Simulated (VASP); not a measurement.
Set up this calculation in VASP 6.6.1, as the native input.

* Task: single point
* Functional: PBEsol
* Potentials or basis: VASP PAW PBE potentials, release 64 (Hg_sv_GW, Pd_sv_GW)
* Cutoff: 630 eV
* k mesh: 16 × 16 × 14
* Occupations: gaussian, width 0.15 eV
* Spin: no spin polarisation
* Dipole correction: no
* Further INCAR settings: ALGO = Normal; EDIFF = 1e-06; NBANDS = 26

The structure of HgPd lies in POSCAR:

```
HgPd
1.0
    3.0299525574      0.0530241698      0.0000000000
    0.0530241698      3.0299525574      0.0000000000
    0.0000000000      0.0000000000      3.6920000000
Hg Pd
1 1
Direct
    0.0000000000      0.0000000000      0.0000000000
    0.5000000000      0.5000000000      0.5000000000
```

This cell differs from its parent crystal: strain +0.0350 x Voigt [0, 0, 0, 0, 0, 1].

One way to write it, as run:

INCAR

```
PREC = Accurate
ENCUT = 630
EDIFF = 1E-6
ISMEAR = 0
SIGMA = 0.15
LREAL = False
LASPH = True
NELM = 120
ALGO = Normal
ISIF = 2
LWAVE = False
LCHARG = True
GGA = PS
LELF = True
LVHAR = True
NBANDS = 26
GGA_COMPAT = False
```

KPOINTS

```
Automatic mesh
0
Gamma
  16 16 14
```

Potentials or basis: VASP PAW PBE potentials, release 64 (Hg_sv_GW, Pd_sv_GW).

Launch:

```bash
$ cat potpaw_PBE.64/Hg_sv_GW/POTCAR potpaw_PBE.64/Pd_sv_GW/POTCAR > POTCAR
$ mpirun -np 1 vasp_std > vasp.out
```

Results of the run:

```json
{
  "Pressure": "0.2 GPa",
  "Band gap on the k mesh": "zero (bands 19 and 20 overlap by 3.81 eV)"
}
```

Caveat: the cell differs from its parent crystal (strain +0.0350 x Voigt [0, 0, 0, 0, 0, 1]); the PAW data sets were made with another functional, which shifts forces and pressure a little; spin-orbit coupling is left out, which moves the levels of the heavy elements.

Run time: 4.3 min on 1 thread of Intel(R) Xeon(R) 6975P-C (Granite Rapids) (shared host), peak memory 0.94 GiB.
